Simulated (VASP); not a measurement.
# Pt3Pb (Pm-3m) in VASP: relaxation of cell and atoms with r2SCAN

Aim: the relaxation of cell and atoms of Pt3Pb with r2SCAN.

All numbers are computed with VASP 6.6.1; they aren't measurements. Logs are shortened: lines on timing, memory, paths and dates and some standing lists are left out, and cuts for length are marked.

## 1. The cell of the first run

Symmetry: Pm-3m, No. 221, cubic system. Conventional cell: a = 4.058 Å, b = 4.058 Å, c = 4.058 Å, α = 90.00°, β = 90.00°, γ = 90.00°. Within 3.8 Å of Pt (site symmetry 4/mmm) lie 8 Pt at 2.87 Å and 4 Pb at 2.87 Å. Pb (site symmetry m-3m) has 12 Pt at 2.87 Å within 3.8 Å.

## 2. Relaxation of cell and atoms, r2SCAN

Contents of POSCAR:

```
Pt3Pb
1.0
    4.0580000000      0.0000000000      0.0000000000
    0.0000000000      4.0580000000      0.0000000000
    0.0000000000      0.0000000000      4.0580000000
Pt Pb
3 1
Direct
    0.0000000000      0.5000000000      0.5000000000
    0.5000000000      0.0000000000      0.5000000000
    0.5000000000      0.5000000000      0.0000000000
    0.0000000000      0.0000000000      0.0000000000
```

Contents of INCAR.step1:

```
  ALGO = Normal
  EDIFF = 1E-4
  ENCUT = 600
  GGA = PE
  ISMEAR = -1
  LASPH = T
  LCHARG = F
  LREAL = F
  LWAVE = T
  NELM = 60
  PREC = Accurate
  SIGMA = 0.1
```

Contents of INCAR.step2:

```
  ALGO = Normal
  EDIFF = 1E-7
  EDIFFG = -0.01
  ENCUT = 600
  IBRION = 2
  ISIF = 3
  ISMEAR = -1
  ISTART = 1
  LASPH = T
  LCHARG = F
  LMIXTAU = T
  LREAL = F
  LWAVE = F
  METAGGA = R2SCAN
  NELM = 60
  NSW = 80
  PREC = Accurate
  SIGMA = 0.1
```

Contents of KPOINTS:

```
k-points
0
Gamma
  8 8 8
```

Potentials or basis: VASP PAW PBE potentials, release 64 (Pt, Pb_d).

Run with:

```bash
cat potpaw_PBE.64/Pt/POTCAR potpaw_PBE.64/Pb_d/POTCAR > POTCAR
cp INCAR.step1 INCAR
mpirun -np 1 vasp_std > vasp.out
cp INCAR.step2 INCAR
mpirun -np 1 vasp_std > vasp.out
```

OUTCAR:

```text
EDIFF = 1E-7
   EDIFFG = -0.01
   ENCUT = 600
   IBRION = 2
   ISIF = 3
   ISMEAR = -1
   ISTART = 1
   LASPH = T
   LREAL = F
   METAGGA = R2SCAN
   NELM = 60
   NSW = 80
   PREC = Accurate

 ion  position               nearest neighbor table
   1  0.000  0.500  0.500-   2 2.87   3 2.87   4 2.87   3 2.87   4 2.87   2 2.87   4 2.87   4 2.87
                             2 2.87   3 2.87   3 2.87   2 2.87
   2  0.500  0.000  0.500-   1 2.87   3 2.87   4 2.87   3 2.87   4 2.87   1 2.87   3 2.87   3 2.87
                             1 2.87   4 2.87   4 2.87   1 2.87
   3  0.500  0.500  0.000-   1 2.87   2 2.87   4 2.87   1 2.87   2 2.87   2 2.87   4 2.87   2 2.87
                             1 2.87   4 2.87   1 2.87   4 2.87
   4  0.000  0.000  0.000-   1 2.87   2 2.87   3 2.87   1 2.87   2 2.87   1 2.87   3 2.87   1 2.87
                             2 2.87   3 2.87   2 2.87   3 2.87

  LATTYP: Found a simple cubic cell.
 ALAT       =     4.0580000000

  Lattice vectors:

 A1 = (   4.0580000000,   0.0000000000,   0.0000000000)
 A2 = (   0.0000000000,   4.0580000000,   0.0000000000)
 A3 = (   0.0000000000,   0.0000000000,   4.0580000000)

Analysis of symmetry for initial positions (statically):
=====================================================================
 Subroutine PRICEL returns:
 Original cell was already a primitive cell.

 Routine SETGRP: Setting up the symmetry group for a
 simple cubic supercell.

 Subroutine GETGRP returns: Found 48 space group operations
 (whereof 48 operations were pure point group operations)
 out of a pool of 48 trial point group operations.

The static configuration has the point symmetry O_h .

Analysis of symmetry for dynamics (positions and initial velocities):
=====================================================================
 Subroutine PRICEL returns:
 Original cell was already a primitive cell.

 Routine SETGRP: Setting up the symmetry group for a
 simple cubic supercell.

 Subroutine GETGRP returns: Found 48 space group operations
 (whereof 48 operations were pure point group operations)
 out of a pool of 48 trial point group operations.

The dynamic configuration has the point symmetry O_h .

 Subroutine INISYM returns: Found 48 space group operations
 (whereof 48 operations are pure point group operations),
 and found     1 'primitive' translations

----------------------------------------------------------------------------------------

                                     Primitive cell

  volume of cell :      66.8246

  direct lattice vectors                    reciprocal lattice vectors
     4.058000000  0.000000000  0.000000000     0.246426811  0.000000000  0.000000000
     0.000000000  4.058000000  0.000000000     0.000000000  0.246426811  0.000000000
     0.000000000  0.000000000  4.058000000     0.000000000  0.000000000  0.246426811

  length of vectors
     4.058000000  4.058000000  4.058000000     0.246426811  0.246426811  0.246426811

  position of ions in fractional coordinates (direct lattice)
     0.000000000  0.500000000  0.500000000
     0.500000000  0.000000000  0.500000000
     0.500000000  0.500000000  0.000000000
     0.000000000  0.000000000  0.000000000

  ion indices of the primitive-cell ions
   primitive index   ion index
                 1           1
                 2           2
                 3           3
                 4           4

----------------------------------------------------------------------------------------

 KPOINTS: k-points

Automatic generation of k-mesh.
 Grid dimensions read from file:
 generate k-points for:    8    8    8

 Generating k-lattice:

  Cartesian coordinates                     Fractional coordinates (reciprocal lattice)
     0.030803351  0.000000000  0.000000000     0.125000000  0.000000000  0.000000000
     0.000000000  0.030803351  0.000000000     0.000000000  0.125000000  0.000000000
     0.000000000  0.000000000  0.030803351     0.000000000  0.000000000  0.125000000

  Length of vectors
     0.030803351  0.030803351  0.030803351

  Shift w.r.t. Gamma in fractional coordinates (k-lattice)
     0.000000000  0.000000000  0.000000000

 Subroutine IBZKPT returns following result:
 ===========================================

 Found     35 irreducible k-points:

 Following reciprocal coordinates:
            Coordinates               Weight
  0.000000  0.000000  0.000000      1.000000
  0.125000  0.000000  0.000000      6.000000
  0.250000  0.000000  0.000000      6.000000
  0.375000  0.000000  0.000000      6.000000
  0.500000  0.000000  0.000000      3.000000
  0.125000  0.125000  0.000000     12.000000
[... 16 lines left out ...]
  0.375000  0.375000  0.125000     24.000000
  0.500000  0.375000  0.125000     24.000000
 [... further k-points ...]
   k-points           NKPTS =     35   k-points in BZ     NKDIM =     35   number of bands    NBANDS=     26
   number of dos      NEDOS =    301   number of ions     NIONS =      4
   total plane-waves  NPLWV =  32768
   dimension x,y,z NGX =    32 NGY =   32 NGZ =   32
   dimension x,y,z NGXF=    64 NGYF=   64 NGZF=   64
   ions per type =               3   1
   NGX,Y,Z   is equivalent  to a cutoff of  13.11, 13.11, 13.11 a.u.
   NGXF,Y,Z  is equivalent  to a cutoff of  26.22, 26.22, 26.22 a.u.
 SYSTEM =  unknown system
   PREC   = accura    normal or accurate (medium, high low for compatibility)
   ISTART =      1    job   : 0-new  1-cont  2-samecut
   ICHARG =      0    charge: 1-file 2-atom 10-const
   ISPIN  =      1    spin polarized calculation?
   LNONCOLLINEAR =      F non collinear calculations
   LSORBIT =      F    spin-orbit coupling
   LASPH  =      T    aspherical Exc in radial PAW
   ENCUT  =  600.0 eV  44.10 Ry    6.64 a.u.   8.10  8.10  8.10*2*pi/ulx,y,z
   NELM   =     60;   NELMIN=  2; NELMDL=  0     # of ELM steps
   EDIFF  = 0.1E-06   stopping-criterion for ELM
   LREAL  =      F    real-space projection
   EDIFFG = -.1E-01   stopping-criterion for IOM
   NSW    =     80    number of steps for IOM
   IBRION =      2    ionic relax: 0-MD 1-quasi-New 2-CG
   NFREE  =      1    steps in history (QN), initial steepest desc. (CG)
   ISIF   =      3    stress and relaxation
   ISYM   =      2    0-nonsym 1-usesym 2-fastsym
   POTIM  = 0.5000    time-step for ionic-motion
   TEBEG  =    0.0;   TEEND  =   0.0 temperature during run
   PSTRESS=    0.0 pullay stress
   NELECT =      44.0000    total number of electrons
   NUPDOWN=      -1.0000    fix difference up-down
   EMIN   =  10.00;   EMAX   =-10.00  energy-range for DOS
   EFERMI =   0.00;   METHOD = LEGACY
   ISMEAR =    -1;   SIGMA  =   0.10  broadening in eV -4-tet -1-fermi 0-gaus
   EFERMI_NEDOS =   21; number of points for ismear=-14 and -15
   IALGO  =     38    algorithm
   IMIX   =      4    mixing-type and parameters
     AMIX     =   0.40;   BMIX     =  1.00
     AMIX_MAG =   1.60;   BMIX_MAG =  1.00
  volume/ion in A,a.u.               =      16.71       112.74
  Fermi-wavevector in a.u.,A,eV,Ry     =   1.424231  2.691406 27.598508  2.028433
  Thomas-Fermi vector in A             =   2.544744
   LORBIT       =      0    0 simple, 1 ext, 2 COOP (PROOUT), +10 PAW based schemes
   METAGGA = R2SCAN    functional components
   LHFCALC =     F    Hartree Fock is set to
   AEXX    =    0.0000 exact exchange contribution
   IVDW    =     0    specifies the selected vdW correction
   LEPSILON=     F    determine dielectric tensor
   LRPA    =     F    only Hartree local field effects (RPA)
 conjugate gradient relaxation of ions
 non-spin polarized calculation
  energy-cutoff  :      600.00
  volume of cell :       66.82
 maximum number of plane-waves:      2272
   NGX = 17   NGY = 17   NGZ = 17

--------------------------------------- Ionic step        1  -------------------------------------------

 number of electron      44.0000003 magnetization

 Free energy of the ion-electron system (eV)
  ---------------------------------------------------
  ext. energy  EPLUGINS =         0.00000000
  ---------------------------------------------------
  free energy    TOTEN  =      -211.20712604 eV

  energy without entropy =     -211.17029966  energy(sigma->0) =     -211.18871285

------------------------ aborting loop because EDIFF is reached ----------------------------------------

  FORCE on cell =-STRESS in cart. coord.  units (eV):
  Direction    XX          YY          ZZ          XY          YZ          ZX
  --------------------------------------------------------------------------------------
  -------------------------------------------------------------------------------------
  Total        2.5864080      2.5864080      2.5864080      0.0000000      0.0000000     -0.0000000
  in kB       62.0113936     62.0113936     62.0113936      0.0000000      0.0000000     -0.0000000
  external PRESSURE =      62.0113936 kB  Pullay stress =       0.0000000 kB
[... 23 lines left out ...]
  energy  without entropy=     -211.1702996565  energy(sigma->0) =     -211.18871285

--------------------------------------- Ionic step        2  -------------------------------------------

 number of electron      44.0000001 magnetization

 E-fermi :   9.6301     XC(G=0): -13.4291

 val. band max:        9.4784505712   @ k =   0.1250   0.1250   0.0000
 cond. band min:       9.6462115315   @ k =   0.0000   0.0000   0.0000
 fundamental gap:      0.1677609603
 Fermi energy:         9.6300537383

 k-point     1 :       0.0000    0.0000    0.0000
  band No.  band energies     occupation
      1      -8.1453      2.00000
      2      -8.1453      2.00000
      3      -8.1104      2.00000
      4      -8.1104      2.00000
      5      -8.1104      2.00000
      6      -2.2387      2.00000
[... 760 lines left out ...]
  energy  without entropy=     -211.2071277508  energy(sigma->0) =     -211.22587239

--------------------------------------- Ionic step        4  -------------------------------------------

 number of electron      43.9999992 magnetization

 Free energy of the ion-electron system (eV)
  ---------------------------------------------------
  ext. energy  EPLUGINS =         0.00000000
  ---------------------------------------------------
  free energy    TOTEN  =      -211.24463332 eV

  energy without entropy =     -211.20715928  energy(sigma->0) =     -211.22589630

 E-fermi :  10.6944     XC(G=0): -13.8572

 val. band max:       10.5653273953   @ k =   0.5000   0.5000   0.5000
 cond. band min:      10.7424870446   @ k =   0.0000   0.0000   0.0000
 fundamental gap:      0.1771596493
 Fermi energy:        10.6943870664

 k-point     1 :       0.0000    0.0000    0.0000
  band No.  band energies     occupation
      1      -7.2847      2.00000
      2      -7.2847      2.00000
      3      -7.2400      2.00000
      4      -7.2400      2.00000
      5      -7.2400      2.00000
      6      -1.8260      2.00000
[... 718 lines left out ...]
  FREE ENERGIE OF THE ION-ELECTRON SYSTEM (eV)
  ---------------------------------------------------
  free  energy   TOTEN  =      -211.2446333213 eV

  energy  without entropy=     -211.2071592813  energy(sigma->0) =     -211.22589630

 reached required accuracy - stopping structural energy minimisation
```

Run time: 16 min. Hardware: 1 thread of Intel Xeon 8259CL, shared host; peak memory 0.25 GiB.

Results:

- Free energy: -211.2446 eV
- Relaxed volume: 17.21 Å³/atom
- Relaxed cell: a = 4.098 Å, b = 4.098 Å, c = 4.098 Å, α = 90.00°, β = 90.00°, γ = 90.00°
- Space group after relaxing (to 0.1 Å): Pm-3m (No. 221)
- Energy gained by relaxing: 9.4 meV/atom
- Ionic steps: 4
- Pressure after relaxing: 0.0 GPa
- Band gap on the k mesh: zero (bands 22 and 23 overlap by 0.45 eV)

The path:
```
step  energy change (eV)  largest force (eV/Å)  pressure (GPa)  volume (Å³)
   1              0.0000                0.0000            6.20        66.82
   2              0.1123                0.0000          -10.06        73.28
   3             -0.0375                0.0000           -0.11        68.87
   4             -0.0375                0.0000            0.01        68.83
```

Final structure:
```
Pt Pb
1.0
     4.09826    0.00000    0.00000
     0.00000    4.09826    0.00000
     0.00000    0.00000    4.09826
Pt Pb
3 1
Cartesian
  0.0000 2.0491 2.0491
  2.0491 0.0000 2.0491
  2.0491 2.0491 0.0000
  0.0000 0.0000 0.0000
```

Caveat: the PAW data sets were made with another functional, which shifts forces and pressure a little; spin-orbit coupling is left out, which moves the levels of the heavy elements. Zero-point motion and thermal expansion aren't in these numbers.

The gap in the log of VASP goes by the Fermi energy; the results here count the filled bands.